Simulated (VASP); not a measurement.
# Ta3Ru (Fm-3m) in VASP: further runs, part 2 of 2

VASP 6.6.1. The steps go on from the part before.

## Step 3: Single point, r2SCAN (16.11 Å³/atom)

This run uses another cell than the first one, of 16.11 Å³/atom.

File POSCAR:

```
Ta3Ru
1.0
    0.0000000000      3.1820491403      3.1820491403
    3.1820491403      0.0000000000      3.1820491403
    3.1820491403      3.1820491403      0.0000000000
Ta Ru
3 1
Direct
    0.2500000000      0.2500000000      0.2500000000
    0.7500000000      0.7500000000      0.7500000000
    0.5000000000      0.5000000000      0.5000000000
    0.0000000000      0.0000000000      0.0000000000
```

File INCAR.step1:

```
PREC = Accurate ; ENCUT = 520
ISMEAR = 0 ; SIGMA = 0.1
LREAL = F ; LASPH = T
NELM = 60 ; NBANDS = 32
GGA = PE ; ALGO = Normal
EDIFF = 1E-4 ; LWAVE = T
LCHARG = F
```

File INCAR.step2:

```
PREC = Accurate ; ENCUT = 520
EDIFF = 1E-6 ; ISMEAR = 0
SIGMA = 0.1 ; LREAL = F
LASPH = T ; NELM = 60
ALGO = Normal ; ISIF = 2
LWAVE = F ; LCHARG = F
METAGGA = R2SCAN ; LMIXTAU = T
NBANDS = 32 ; ISTART = 1
```

File KPOINTS:

```
regular mesh
0
Gamma
  12 12 12
```

Potentials or basis: VASP PAW PBE potentials, release 64 (Ta_pv, Ru_pv).

Launch:

```console
$ cat potpaw_PBE.64/Ta_pv/POTCAR potpaw_PBE.64/Ru_pv/POTCAR > POTCAR
$ cp INCAR.step1 INCAR
$ mpirun -np 1 vasp_std > vasp.out
$ cp INCAR.step2 INCAR
$ mpirun -np 1 vasp_std > vasp.out
```

OUTCAR:

```text
PREC = Accurate
   ENCUT = 520
   EDIFF = 1E-6
   ISMEAR = 0
   LREAL = F
   LASPH = T
   NELM = 60
   ISIF = 2
   METAGGA = R2SCAN
   ISTART = 1

 ion  position               nearest neighbor table
   1  0.250  0.250  0.250-   4 2.76   4 2.76   4 2.76   3 2.76   4 2.76   3 2.76   3 2.76   3 2.76
                             2 3.18   2 3.18   2 3.18   2 3.18   2 3.18   2 3.18
   2  0.750  0.750  0.750-   3 2.76   3 2.76   3 2.76   3 2.76   4 2.76   4 2.76   4 2.76   4 2.76
                             1 3.18   1 3.18   1 3.18   1 3.18   1 3.18   1 3.18
   3  0.500  0.500  0.500-   1 2.76   1 2.76   1 2.76   1 2.76   2 2.76   2 2.76   2 2.76   2 2.76
                             4 3.18   4 3.18   4 3.18   4 3.18   4 3.18   4 3.18
   4  0.000  0.000  0.000-   2 2.76   2 2.76   2 2.76   1 2.76   2 2.76   1 2.76   1 2.76   1 2.76
                             3 3.18   3 3.18   3 3.18   3 3.18   3 3.18   3 3.18

  LATTYP: Found a face centered cubic cell.
 ALAT       =     6.3640982806

  Lattice vectors:

 A1 = (   0.0000000000,   3.1820491403,   3.1820491403)
 A2 = (   3.1820491403,   0.0000000000,   3.1820491403)
 A3 = (   3.1820491403,   3.1820491403,   0.0000000000)

Analysis of symmetry for initial positions (statically):
=====================================================================
 Subroutine PRICEL returns:
 Original cell was already a primitive cell.

 Routine SETGRP: Setting up the symmetry group for a
 face centered cubic supercell.

 Subroutine GETGRP returns: Found 48 space group operations
 (whereof 48 operations were pure point group operations)
 out of a pool of 48 trial point group operations.

The static configuration has the point symmetry O_h .

Analysis of symmetry for dynamics (positions and initial velocities):
=====================================================================
 Subroutine PRICEL returns:
 Original cell was already a primitive cell.

[... 130 lines left out ...]
     AMIX     =   0.40;   BMIX     =  1.00
     AMIX_MAG =   1.60;   BMIX_MAG =  1.00
  volume/ion in A,a.u.               =      16.11       108.71
  Fermi-wavevector in a.u.,A,eV,Ry     =   1.473637  2.784770 29.546501  2.171607
  Thomas-Fermi vector in A             =   2.588506
   LORBIT       =      0    0 simple, 1 ext, 2 COOP (PROOUT), +10 PAW based schemes
   METAGGA = R2SCAN    functional components
   LHFCALC =     F    Hartree Fock is set to
   AEXX    =    0.0000 exact exchange contribution
   IVDW    =     0    specifies the selected vdW correction
   LEPSILON=     F    determine dielectric tensor
   LRPA    =     F    only Hartree local field effects (RPA)
 non-spin polarized calculation
 Gauss-broadening in eV      SIGMA  =   0.10
  energy-cutoff  :      520.00
  volume of cell :       64.44
 maximum number of plane-waves:      1807
 NGX is ok and might be reduce to    36
   NGX = 17   NGY = 17   NGZ = 17

 number of electron      47.0000000 magnetization

 Free energy of the ion-electron system (eV)
  ---------------------------------------------------
  ext. energy  EPLUGINS =         0.00000000
  ---------------------------------------------------
  free energy    TOTEN  =      -172.05788969 eV

  energy without entropy =     -172.04961509  energy(sigma->0) =     -172.05375239

 E-fermi :   7.4932     XC(G=0): -14.4090

 val. band max:        7.4900576544   @ k =  -0.4167   0.4167   0.1667
 cond. band min:       7.4949481110   @ k =   0.5000   0.4167   0.0000
 fundamental gap:      0.0048904566
 Fermi energy:         7.4931848465

 k-point     1 :       0.0000    0.0000    0.0000
  band No.  band energies     occupation
      1     -36.7195      2.00000
      2     -36.7195      2.00000
      3     -36.7195      2.00000
      4     -27.8520      2.00000
      5     -27.8520      2.00000
      6     -27.8520      2.00000
[... 829 lines left out ...]
     31      12.0132      0.00000
     32      12.5065      0.00000

 [... further k-points ...]

------------------------ aborting loop because EDIFF is reached ----------------------------------------

  FORCE on cell =-STRESS in cart. coord.  units (eV):
  Direction    XX          YY          ZZ          XY          YZ          ZX
  --------------------------------------------------------------------------------------
  -------------------------------------------------------------------------------------
  Total        3.4958353      3.4958353      3.4958353      0.0000000      0.0000000     -0.0000000
  in kB       86.9182349     86.9182349     86.9182349      0.0000000      0.0000000     -0.0000000
  external PRESSURE =      86.9182349 kB  Pullay stress =       0.0000000 kB

 VOLUME and BASIS-vectors are now :
 -----------------------------------------------------------------------------
  energy-cutoff  :      520.00
  volume of cell :       64.44
      direct lattice vectors                 reciprocal lattice vectors
     0.000000000  3.182049140  3.182049140    -0.157131451  0.157131451  0.157131451
     3.182049140  0.000000000  3.182049140     0.157131451 -0.157131451  0.157131451
     3.182049140  3.182049140  0.000000000     0.157131451  0.157131451 -0.157131451

 POSITION                                       TOTAL-FORCE (eV/Angst)
 -----------------------------------------------------------------------------------
      1.59102      1.59102      1.59102         0.000000      0.000000      0.000000
      4.77307      4.77307      4.77307        -0.000000     -0.000000     -0.000000
      3.18205      3.18205      3.18205        -0.000000      0.000000      0.000000
      0.00000      0.00000      0.00000        -0.000000      0.000000      0.000000
 -----------------------------------------------------------------------------------
    total drift:                                0.000000      0.000000      0.000000

  FREE ENERGIE OF THE ION-ELECTRON SYSTEM (eV)
  ---------------------------------------------------
  free  energy   TOTEN  =      -172.0578896922 eV

  energy  without entropy=     -172.0496150871  energy(sigma->0) =     -172.05375239
```

OUTCAR.step1:

```text
PREC = Accurate
   ENCUT = 520
   ISMEAR = 0
   LREAL = F
[... 1073 lines left out ...]
      1.59102      1.59102      1.59102        -0.000000     -0.000000     -0.000000
      4.77307      4.77307      4.77307         0.000000      0.000000      0.000000
      3.18205      3.18205      3.18205        -0.000000      0.000000     -0.000000
      0.00000      0.00000      0.00000        -0.000000      0.000000     -0.000000
 -----------------------------------------------------------------------------------
    total drift:                                0.000000      0.000000      0.000000

  FREE ENERGIE OF THE ION-ELECTRON SYSTEM (eV)
  ---------------------------------------------------
  free  energy   TOTEN  =       -45.4065498984 eV

  energy  without entropy=      -45.3986984174  energy(sigma->0) =      -45.40262416
```

OSZICAR.step1:

```text
N       E                     dE             d eps       ncg     rms          rms(c)
DAV:   1     0.486437935339E+03    0.48644E+03   -0.25927E+04  4616   0.154E+03
DAV:   2    -0.293700250597E+02   -0.51581E+03   -0.49805E+03  5064   0.478E+02
DAV:   3    -0.473134670849E+02   -0.17943E+02   -0.17252E+02  5808   0.855E+01
DAV:   4    -0.476203080264E+02   -0.30684E+00   -0.30604E+00  5304   0.105E+01
DAV:   5    -0.476280520645E+02   -0.77440E-02   -0.77403E-02  5904   0.147E+00    0.296E+01
DAV:   6    -0.466744387616E+02    0.95361E+00   -0.76785E+00  5160   0.225E+01    0.144E+01
DAV:   7    -0.460395762276E+02    0.63486E+00   -0.57409E+00  5376   0.181E+01    0.114E+01
DAV:   8    -0.454108071034E+02    0.62877E+00   -0.16368E+00  4760   0.970E+00    0.157E+00
DAV:   9    -0.454079864731E+02    0.28206E-02   -0.54422E-02  5920   0.187E+00    0.907E-01
DAV:  10    -0.454064760866E+02    0.15104E-02   -0.53985E-03  5528   0.660E-01    0.166E-01
DAV:  11    -0.454065498984E+02   -0.73812E-04   -0.23866E-04  4504   0.131E-01
   1 F= -.45406550E+02 E0= -.45402624E+02  d E =-.785148E-02
```

It took 3.6 min on 1 thread of Intel Xeon 6975P-C (Granite Rapids), shared host; peak memory 0.3 GiB.

What came out:

```
Free energy            : -172.0579 eV
Pressure               : 8.7 GPa
Band gap on the k mesh : zero (an odd number of electrons rules out a gap without spin polarisation)
```

Levels at points of the mesh, in eV from the Fermi level:
| k point | band 22 | band 23 | band 24 | band 25 | band 26 | band 27 |
| --- | --- | --- | --- | --- | --- | --- |
| (0.00, 0.00, 0.00) | -0.15 | -0.15 | -0.15 | 1.20 | 1.20 | 5.14 |
| (0.50, 0.00, 0.00) | -1.98 | -1.56 | -1.56 | 1.93 | 1.93 | 2.92 |
| (0.50, 0.50, 0.00) | -0.25 | 0.43 | 0.88 | 0.88 | 1.08 | 1.61 |

Caveat: the cell stands under pressure; the PAW data sets were made with another functional, which shifts forces and pressure a little; spin-orbit coupling is left out, which moves the levels of the heavy elements.

## Step 4: Single point, r2SCAN (17.11 Å³/atom)

This run uses another cell than the first one, of 17.11 Å³/atom.

File POSCAR:

```
Ta3Ru
1.0
    0.0000000000      3.2463502856      3.2463502856
    3.2463502856      0.0000000000      3.2463502856
    3.2463502856      3.2463502856      0.0000000000
Ta Ru
3 1
Direct
    0.2500000000      0.2500000000      0.2500000000
    0.7500000000      0.7500000000      0.7500000000
    0.5000000000      0.5000000000      0.5000000000
    0.0000000000      0.0000000000      0.0000000000
```

File INCAR.step1:

```
PREC = Accurate
ENCUT = 520
ISMEAR = 0
SIGMA = 0.1
LREAL = F
LASPH = T
NELM = 80
NBANDS = 32
GGA = PE
ALGO = Normal
EDIFF = 1E-4
LWAVE = T
LCHARG = F
```

File INCAR.step2:

```
PREC = Accurate
ENCUT = 520
EDIFF = 1E-6
ISMEAR = 0
SIGMA = 0.1
LREAL = F
LASPH = T
NELM = 80
ALGO = Normal
ISIF = 2
LWAVE = F
LCHARG = T
METAGGA = R2SCAN
LMIXTAU = T
LELF = T
LVHAR = T
NBANDS = 32
ISTART = 1
```

KPOINTS is that of step 3.

Launch:

```console
$ cat potpaw_PBE.64/Ta_pv/POTCAR potpaw_PBE.64/Ru_pv/POTCAR > POTCAR
$ cp INCAR.step1 INCAR
$ mpirun -np 1 vasp_std > vasp.out
$ cp INCAR.step2 INCAR
$ mpirun -np 1 vasp_std > vasp.out
```

It took 4 min on 1 thread of Intel Xeon 6975P-C (Granite Rapids), shared host; peak memory 0.31 GiB.

Results (log left out):

| Property | Result |
| --- | --- |
| Free energy | -172.0857 eV |
| Pressure | -5.8 GPa |
| Band gap on the k mesh | zero (an odd number of electrons rules out a gap without spin polarisation) |

Levels at points of the mesh, in eV from the Fermi level:
```csv
k point,band 20,band 21,band 22,band 23,band 24,band 25,band 26,band 27,band 28,band 29
"(0.00, 0.00, 0.00)",-1.87,-1.87,-0.10,-0.10,-0.10,1.13,1.13,4.90,4.90,5.24
"(0.50, 0.00, 0.00)",-2.21,-2.21,-1.82,-1.39,-1.39,1.80,1.80,2.74,2.74,3.15
"(0.50, 0.50, 0.00)",-1.31,-0.19,-0.19,0.42,0.86,0.86,0.93,1.37,1.37,3.08
```

Caveat: the cell stands under tension; the PAW data sets were made with another functional, which shifts forces and pressure a little; spin-orbit coupling is left out, which moves the levels of the heavy elements.

## Step 5: The runs side by side

| cell | gap on the mesh (eV) | pressure (GPa) |
| --- | --- | --- |
| a = 4.453 Å, angles 60.0°, 4 atoms | none | 17.8 |
| a = 4.500 Å, angles 60.0°, 4 atoms | none | 8.7 |
| a = 4.591 Å, angles 60.0°, 4 atoms | none | -5.8 |

Alike in all rows: task single point; level r2SCAN; potentials or basis VASP PAW PBE potentials, release 64 (Ta_pv, Ru_pv); no spin polarisation; k mesh 12 × 12 × 12; cutoff (eV) 520; smearing gaussian 0.1 eV.

Caveats: the PAW data sets were made with another functional, which shifts forces and pressure a little; spin-orbit coupling is left out, which moves the levels of the heavy elements; the cell stands under pressure (at least some runs); the cell stands under tension (at least some runs).

Total energies depend on the potentials used, so only differences within one code and one set of settings carry meaning.

The gap in the log of VASP goes by the Fermi energy; the results here count the filled bands.